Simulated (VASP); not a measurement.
# Ba3Mn2O8 (R-3m) in VASP: single point with PBEsol+U

Aim: the single point of Ba3Mn2O8 with PBEsol+U.

Program: VASP 6.6.1. These are calculated values, not measurements. Logs are shortened: lines on timing, memory, paths and dates and some standing lists are left out, and cuts for length are marked.

### 1 The structure

Symmetry: R-3m, No. 166, trigonal system. Conventional cell: a = 5.661 Å, b = 5.661 Å, c = 21.253 Å, α = 90.00°, β = 90.00°, γ = 120.00°. Ba (site symmetry -3m) has 6 O at 2.73 Å as nearest neighbours. Ba (site symmetry 3m) has 10 O at 2.58 to 2.88 Å as nearest neighbours. Mn (site symmetry 3m) has 4 O at 1.67 to 1.70 Å as nearest neighbours. Around O (site symmetry m) lie 1 Mn at 1.70 Å. Around O (site symmetry 3m) lie 1 Mn at 1.67 Å.

### 2 Single point, PBEsol+U, collinear spin, typed start

The input, INCAR:

```
SYSTEM = Ba3Mn2O8
PREC = Accurate
ENCUT = 520
EDIFF = 1E-6
ISMEAR = 0
SIGMA = 0.02
LREAL = .FALSE.
LASPH = .TRUE.
NELM = 150
ALGO = Normal
ISIF = 2
LWAVE = .FALSE.
LCHARG = .FALSE.
ISPIN = 2
MAGMOM = 0 0 0 4 4 0 0 0 0 0 0 0 0
LORBIT = 11
LMAXMIX = 4
LDAU = .TRUE.
LDAUTYPE = 2
LDAUL = -1 2 -1
LDAUU = 0 1.9 0
LDAUJ = 0 0 0
LDAUPRINT = 1
GGA = PS
NBANDS = 68
KPAR = 4
```

The input, KPOINTS:

```
regular mesh
0
G
  6 6 6
  0 0 0
```

The input, POSCAR:

```
Ba3Mn2O8
1.0
    2.8302559776      1.6340490505      7.0844609701
   -2.8302559776      1.6340490505      7.0844609701
    0.0000000000     -3.2680981011      7.0844609701
Ba Mn O
3 2 8
Direct
    0.0000000000      0.0000000000      0.0000000000
    0.2067140950      0.2067140950      0.2067140950
    0.7932859050      0.7932859050      0.7932859050
    0.4069101849      0.4069101849      0.4069101849
    0.5930898151      0.5930898151      0.5930898151
    0.7276847409      0.7276847409      0.2408723427
    0.2408723427      0.7276847409      0.7276847409
    0.7276847409      0.2408723427      0.7276847409
    0.7591276573      0.2723152591      0.2723152591
    0.2723152591      0.2723152591      0.7591276573
    0.2723152591      0.7591276573      0.2723152591
    0.3281845643      0.3281845643      0.3281845643
    0.6718154357      0.6718154357      0.6718154357
```

Potentials or basis: VASP PAW PBE potentials, release 64 (Ba_sv, Mn_pv, O).

The run is started by

```bash
> cat potpaw_PBE.64/Ba_sv/POTCAR potpaw_PBE.64/Mn_pv/POTCAR potpaw_PBE.64/O/POTCAR > POTCAR
> mpirun -np 4 vasp_std > vasp.out
```

OUTCAR:

```text
SYSTEM = Ba3Mn2O8
   PREC = Accurate
   ENCUT = 520
   EDIFF = 1E-6
   ISMEAR = 0
   LREAL = .FALSE.
   LASPH = .TRUE.
   NELM = 150
   ISIF = 2
   ISPIN = 2
   LORBIT = 11
   GGA = PS

 ion  position               nearest neighbor table
   1  0.000  0.000  0.000-   6 2.73  10 2.73   8 2.73   9 2.73   7 2.73  11 2.73  13 3.27  12 3.27
                            13 3.27  13 3.27  12 3.27  12 3.27   4 3.62   5 3.62   4 3.62   5 3.62
   2  0.207  0.207  0.207-  12 2.58  11 2.80   9 2.80  10 2.80   8 2.88   7 2.88   7 2.88   8 2.88
                             6 2.88   6 2.88   5 3.46   5 3.46   5 3.46   3 3.68   3 3.68   3 3.68
   3  0.793  0.793  0.793-  13 2.58   8 2.80   7 2.80   6 2.80   9 2.88  11 2.88   9 2.88  11 2.88
                            10 2.88  10 2.88   4 3.46   4 3.46   4 3.46   2 3.68   2 3.68   2 3.68
   4  0.407  0.407  0.407-  12 1.67  10 1.70  11 1.70   9 1.70   3 3.46   3 3.46   3 3.46   1 3.62
                             1 3.62   1 3.62
   5  0.593  0.593  0.593-  13 1.67   6 1.70   8 1.70   7 1.70   2 3.46   2 3.46   2 3.46   1 3.62
                             1 3.62   1 3.62
   6  0.728  0.728  0.241-   5 1.70   1 2.73   3 2.80   2 2.88   2 2.88
   7  0.241  0.728  0.728-   5 1.70   1 2.73   3 2.80   2 2.88   2 2.88
   8  0.728  0.241  0.728-   5 1.70   1 2.73   3 2.80   2 2.88   2 2.88
   9  0.759  0.272  0.272-   4 1.70   1 2.73   2 2.80   3 2.88   3 2.88
  10  0.272  0.272  0.759-   4 1.70   1 2.73   2 2.80   3 2.88   3 2.88
  11  0.272  0.759  0.272-   4 1.70   1 2.73   2 2.80   3 2.88   3 2.88
  12  0.328  0.328  0.328-   4 1.67   2 2.58   1 3.27   1 3.27   1 3.27
  13  0.672  0.672  0.672-   5 1.67   3 2.58   1 3.27   1 3.27   1 3.27

  LATTYP: Found a trigonal (rhomboedric) cell.
 ALAT       =     7.8019262003
 COS(alpha) =     0.7368049286

  Lattice vectors:

 A1 = (   2.8302559776,   1.6340490505,   7.0844609701)
 A2 = (  -2.8302559776,   1.6340490505,   7.0844609701)
 A3 = (   0.0000000000,  -3.2680981011,   7.0844609701)

Analysis of symmetry for initial positions (statically):
=====================================================================
 Subroutine PRICEL returns:
 Original cell was already a primitive cell.

 Routine SETGRP: Setting up the symmetry group for a
 trigonal (rhombohedral) supercell.

 Subroutine GETGRP returns: Found 12 space group operations
 (whereof 12 operations were pure point group operations)
 out of a pool of 12 trial point group operations.

The static configuration has the point symmetry D_3d.

Analysis of symmetry for dynamics (positions and initial velocities):
=====================================================================
 Subroutine PRICEL returns:
 Original cell was already a primitive cell.

 Routine SETGRP: Setting up the symmetry group for a
 trigonal (rhombohedral) supercell.

 Subroutine GETGRP returns: Found 12 space group operations
 (whereof 12 operations were pure point group operations)
 out of a pool of 12 trial point group operations.

The dynamic configuration has the point symmetry D_3d.

Analysis of structural, dynamic, and magnetic symmetry:
=====================================================================
 Subroutine PRICEL returns:
 Original cell was already a primitive cell.

 Routine SETGRP: Setting up the symmetry group for a
 trigonal (rhombohedral) supercell.

 Subroutine GETGRP returns: Found 12 space group operations
 (whereof 12 operations were pure point group operations)
 out of a pool of 12 trial point group operations.

The overall configuration has the point symmetry D_3d.

 Subroutine INISYM returns: Found 12 space group operations
 (whereof 12 operations are pure point group operations),
 and found     1 'primitive' translations

----------------------------------------------------------------------------------------

                                     Primitive cell

  volume of cell :     196.5843

  direct lattice vectors                    reciprocal lattice vectors
[... 194 lines left out ...]
 -0.2274  0.0000 -0.0000  0.7934 -0.0000
  0.0000 -0.2274 -0.0000 -0.0000  0.6976

spin component  2

  0.3612 -0.0000 -0.0000  0.0861 -0.0000
 -0.0000  0.3280 -0.0000 -0.0000  0.0861
 -0.0000 -0.0000  0.4347  0.0000 -0.0000
  0.0861 -0.0000  0.0000  0.3280 -0.0000
 -0.0000  0.0861 -0.0000 -0.0000  0.3612

 occupancies and eigenvectors

  o =  0.2569  v =  0.0000  0.0000  0.0000  0.0000  0.0000  0.0000  0.7711 -0.0000 -0.0000 -0.6367      0.0000  0.0000  0.0000  0.0000  0.0000  0.0000  0.0000  0.0000  0.0000  0.0000
  o =  0.2569  v =  0.0000  0.0000  0.0000  0.0000  0.0000  0.6367  0.0000  0.0000 -0.7711  0.0000      0.0000  0.0000  0.0000  0.0000  0.0000  0.0000  0.0000  0.0000  0.0000  0.0000
  o =  0.4323  v =  0.0000  0.0000  0.0000  0.0000  0.0000 -0.7711  0.0000  0.0000 -0.6367  0.0000      0.0000  0.0000  0.0000  0.0000  0.0000  0.0000  0.0000  0.0000  0.0000  0.0000
  o =  0.4323  v =  0.0000  0.0000  0.0000  0.0000  0.0000  0.0000 -0.6367 -0.0000 -0.0000 -0.7711      0.0000  0.0000  0.0000  0.0000  0.0000  0.0000  0.0000  0.0000  0.0000  0.0000
  o =  0.4347  v =  0.0000  0.0000  0.0000  0.0000  0.0000  0.0000 -0.0000  1.0000  0.0000 -0.0000      0.0000  0.0000  0.0000  0.0000  0.0000  0.0000  0.0000  0.0000  0.0000  0.0000
  o =  0.5132  v = -0.7766  0.0000  0.0000 -0.6300  0.0000  0.0000  0.0000  0.0000  0.0000  0.0000      0.0000  0.0000  0.0000  0.0000  0.0000  0.0000  0.0000  0.0000  0.0000  0.0000
  o =  0.5132  v =  0.0000  0.6300  0.0000  0.0000  0.7766  0.0000  0.0000  0.0000  0.0000  0.0000      0.0000  0.0000  0.0000  0.0000  0.0000  0.0000  0.0000  0.0000  0.0000  0.0000
  o =  0.5140  v =  0.0000 -0.0000  1.0000  0.0000 -0.0000  0.0000  0.0000  0.0000  0.0000  0.0000      0.0000  0.0000  0.0000  0.0000  0.0000  0.0000  0.0000  0.0000  0.0000  0.0000
  o =  0.9779  v =  0.0000 -0.7766 -0.0000  0.0000  0.6300  0.0000  0.0000  0.0000  0.0000  0.0000      0.0000  0.0000  0.0000  0.0000  0.0000  0.0000  0.0000  0.0000  0.0000  0.0000
  o =  0.9779  v = -0.6300  0.0000 -0.0000  0.7766 -0.0000  0.0000  0.0000  0.0000  0.0000  0.0000      0.0000  0.0000  0.0000  0.0000  0.0000  0.0000  0.0000  0.0000  0.0000  0.0000

 number of electron     103.9999985 magnetization       3.9999188

 Free energy of the ion-electron system (eV)
  ---------------------------------------------------
  ext. energy  EPLUGINS =         0.00000000
  ---------------------------------------------------
  free energy    TOTEN  =       -94.18304807 eV

  energy without entropy =      -94.18304807  energy(sigma->0) =      -94.18304807

 E-fermi :   2.9353     XC(G=0): -10.4847

 val. band max:        2.8376209097   @ k =   0.5000  -0.0000   0.0000
 cond. band min:       4.2130569927   @ k =   0.5000   0.5000   0.0000
 fundamental gap:      1.3754360830
 Fermi energy:         2.9353433104

 spin component 1

 k-point     1 :       0.0000    0.0000    0.0000
  band No.  band energies     occupation
      1     -47.2569      1.00000
      2     -47.2561      1.00000
      3     -47.2144      1.00000
      4     -47.2144      1.00000
      5     -47.2144      1.00000
      6     -47.2144      1.00000
[... 3209 lines left out ...]
     63       8.4845      0.00000
     64       8.5896      0.00000

 [... further k-points ...]

 [bands above 64 left out]

------------------------ aborting loop because EDIFF is reached ----------------------------------------

  FORCE on cell =-STRESS in cart. coord.  units (eV):
  Direction    XX          YY          ZZ          XY          YZ          ZX
  --------------------------------------------------------------------------------------
  -------------------------------------------------------------------------------------
  Total        1.7028085      1.7028085      2.6221299      0.0000000     -0.0000000      0.0000000
  in kB       13.8780202     13.8780202     21.3705610      0.0000000     -0.0000000      0.0000000
  external PRESSURE =      16.3755338 kB  Pullay stress =       0.0000000 kB

 VOLUME and BASIS-vectors are now :
 -----------------------------------------------------------------------------
  energy-cutoff  :      520.00
  volume of cell :      196.58
      direct lattice vectors                 reciprocal lattice vectors
     2.830255978  1.634049051  7.084460970     0.176662466  0.101996122  0.047051333
    -2.830255978  1.634049051  7.084460970    -0.176662466  0.101996122  0.047051333
     0.000000000 -3.268098101  7.084460970     0.000000000 -0.203992244  0.047051333

 POSITION                                       TOTAL-FORCE (eV/Angst)
 -----------------------------------------------------------------------------------
      0.00000      0.00000      0.00000         0.000000     -0.000000     -0.000000
      0.00000     -0.00000      4.39337         0.000000      0.000000     -0.039329
      0.00000     -0.00000     16.86001         0.000000     -0.000000      0.039329
      0.00000     -0.00000      8.64822         0.000000     -0.000000      0.051012
      0.00000     -0.00000     12.60516         0.000000      0.000000     -0.051012
      0.00000      1.59095     12.01696         0.000000      0.042919     -0.049843
     -1.37780     -0.79548     12.01696        -0.037169     -0.021459     -0.049843
      1.37780     -0.79548     12.01696         0.037169     -0.021459     -0.049843
      1.37780      0.79548      9.23642         0.037169      0.021459      0.049843
      0.00000     -1.59095      9.23642         0.000000     -0.042919      0.049843
     -1.37780      0.79548      9.23642        -0.037169      0.021459      0.049843
      0.00000     -0.00000      6.97503         0.000000      0.000000     -0.042889
      0.00000     -0.00000     14.27835         0.000000     -0.000000      0.042889
 -----------------------------------------------------------------------------------
    total drift:                               -0.000000      0.000000      0.000000

  FREE ENERGIE OF THE ION-ELECTRON SYSTEM (eV)
  ---------------------------------------------------
  free  energy   TOTEN  =       -94.1830480737 eV

  energy  without entropy=      -94.1830480737  energy(sigma->0) =      -94.18304807

 total charge

# of ion       s       p       d       tot
------------------------------------------
    1        1.994   5.620   0.265   7.879
    2        1.997   5.619   0.292   7.908
    3        1.997   5.619   0.292   7.908
    4        0.499   6.612   5.258  12.369
    5        0.499   6.612   5.258  12.369
    6        1.573   3.403   0.000   4.976
    7        1.573   3.403   0.000   4.976
    8        1.573   3.403   0.000   4.976
    9        1.573   3.403   0.000   4.976
   10        1.573   3.403   0.000   4.976
   11        1.573   3.403   0.000   4.976
   12        1.577   3.385   0.000   4.961
   13        1.577   3.385   0.000   4.961
--------------------------------------------------
tot         19.576  57.272  11.365  88.213

 magnetization (x)

# of ion       s       p       d       tot
------------------------------------------
    1        0.002   0.002   0.007   0.012
    2        0.001  -0.000   0.008   0.009
    3        0.001  -0.000   0.008   0.009
    4        0.005   0.002   1.684   1.691
    5        0.005   0.002   1.684   1.691
    6        0.001   0.044   0.000   0.044
    7        0.001   0.044   0.000   0.044
    8        0.001   0.044   0.000   0.044
    9        0.001   0.044   0.000   0.044
   10        0.001   0.044   0.000   0.044
   11        0.001   0.044   0.000   0.044
   12        0.000   0.036   0.000   0.036
   13        0.000   0.036   0.000   0.036
--------------------------------------------------
tot          0.021   0.340   3.391   3.751
```

Run time: 6.1 min. Hardware: 4 MPI ranks of AMD EPYC 9R45 (Zen 5), shared host; peak memory 1.1 GiB.

What came out:

| Item | Value |
| --- | --- |
| Free energy | -94.1830 eV |
| Pressure | 1.6 GPa |
| Largest force | 0.066 eV/Å |
| Band gap on the k mesh | 1.38 eV, indirect (least direct gap 1.45 eV) |
| Net moment | 4.00 μB per cell |
| Site moments | Ba +0.01; Mn +1.69; O +0.04 μB |
| Valence electrons inside the program's atomic spheres | Ba 7.88, 7.91; Mn 12.37; O 4.98, 4.96 |

Forces on the atoms (eV/Å):
```
Ba   0.000  0.000  0.000
Ba   0.000  0.000 -0.039
Ba   0.000  0.000  0.039
Mn   0.000  0.000  0.051
Mn   0.000  0.000 -0.051
O    0.000  0.043 -0.050
O   -0.037 -0.021 -0.050
O    0.037 -0.021 -0.050
O    0.037  0.021  0.050
O    0.000 -0.043  0.050
O   -0.037  0.021  0.050
O    0.000  0.000 -0.043
O    0.000  0.000  0.043
```

Levels at points of the mesh, in eV from the valence-band top:
Spin up:
| k point | band 50 | band 51 | band 52 | band 53 | band 54 | band 55 | band 56 | band 57 | band 58 | band 59 |
| --- | --- | --- | --- | --- | --- | --- | --- | --- | --- | --- |
| (0.00, 0.00, 0.00) | -1.76 | -0.31 | -0.31 | -0.28 | -0.28 | 1.92 | 2.12 | 2.12 | 2.17 | 2.17 |
| (0.50, 0.00, 0.00) | -1.88 | -0.74 | -0.19 | -0.14 | 0.00 | 1.46 | 1.55 | 1.87 | 1.92 | 1.99 |
| (0.50, 0.50, 0.00) | -1.82 | -0.43 | -0.38 | -0.20 | -0.13 | 1.38 | 1.51 | 1.76 | 1.87 | 1.97 |
| (0.50, 0.50, 0.50) | -1.66 | -0.41 | -0.41 | -0.24 | -0.24 | 1.62 | 1.63 | 2.08 | 2.08 | 2.25 |
Spin down:
| k point | band 46 | band 47 | band 48 | band 49 | band 50 | band 51 | band 52 | band 53 | band 54 | band 55 |
| --- | --- | --- | --- | --- | --- | --- | --- | --- | --- | --- |
| (0.00, 0.00, 0.00) | -1.87 | -1.85 | -1.85 | -1.78 | -1.58 | 2.09 | 2.09 | 2.14 | 2.14 | 2.72 |
| (0.50, 0.00, 0.00) | -2.13 | -2.00 | -1.83 | -1.71 | -1.69 | 1.82 | 2.13 | 2.27 | 2.37 | 2.38 |
| (0.50, 0.50, 0.00) | -2.26 | -1.96 | -1.83 | -1.81 | -1.67 | 2.06 | 2.07 | 2.19 | 2.25 | 2.28 |
| (0.50, 0.50, 0.50) | -1.99 | -1.77 | -1.58 | -1.50 | -1.50 | 2.09 | 2.09 | 2.10 | 2.10 | 2.48 |

Eigenvalues of the final occupation matrices:
```tsv
site	spin	trace	eigenvalues
site 4 d	1	3.50	0.51 0.51 0.51 0.98 0.98
site 4 d	2	1.81	0.26 0.26 0.43 0.43 0.43
site 5 d	1	3.50	0.51 0.51 0.51 0.98 0.98
site 5 d	2	1.81	0.26 0.26 0.43 0.43 0.43
```

Caveat: the PAW data sets were made with another functional, which shifts forces and pressure a little; spin-orbit coupling is left out, which moves the levels of the heavy elements. A k mesh can miss the band edges.
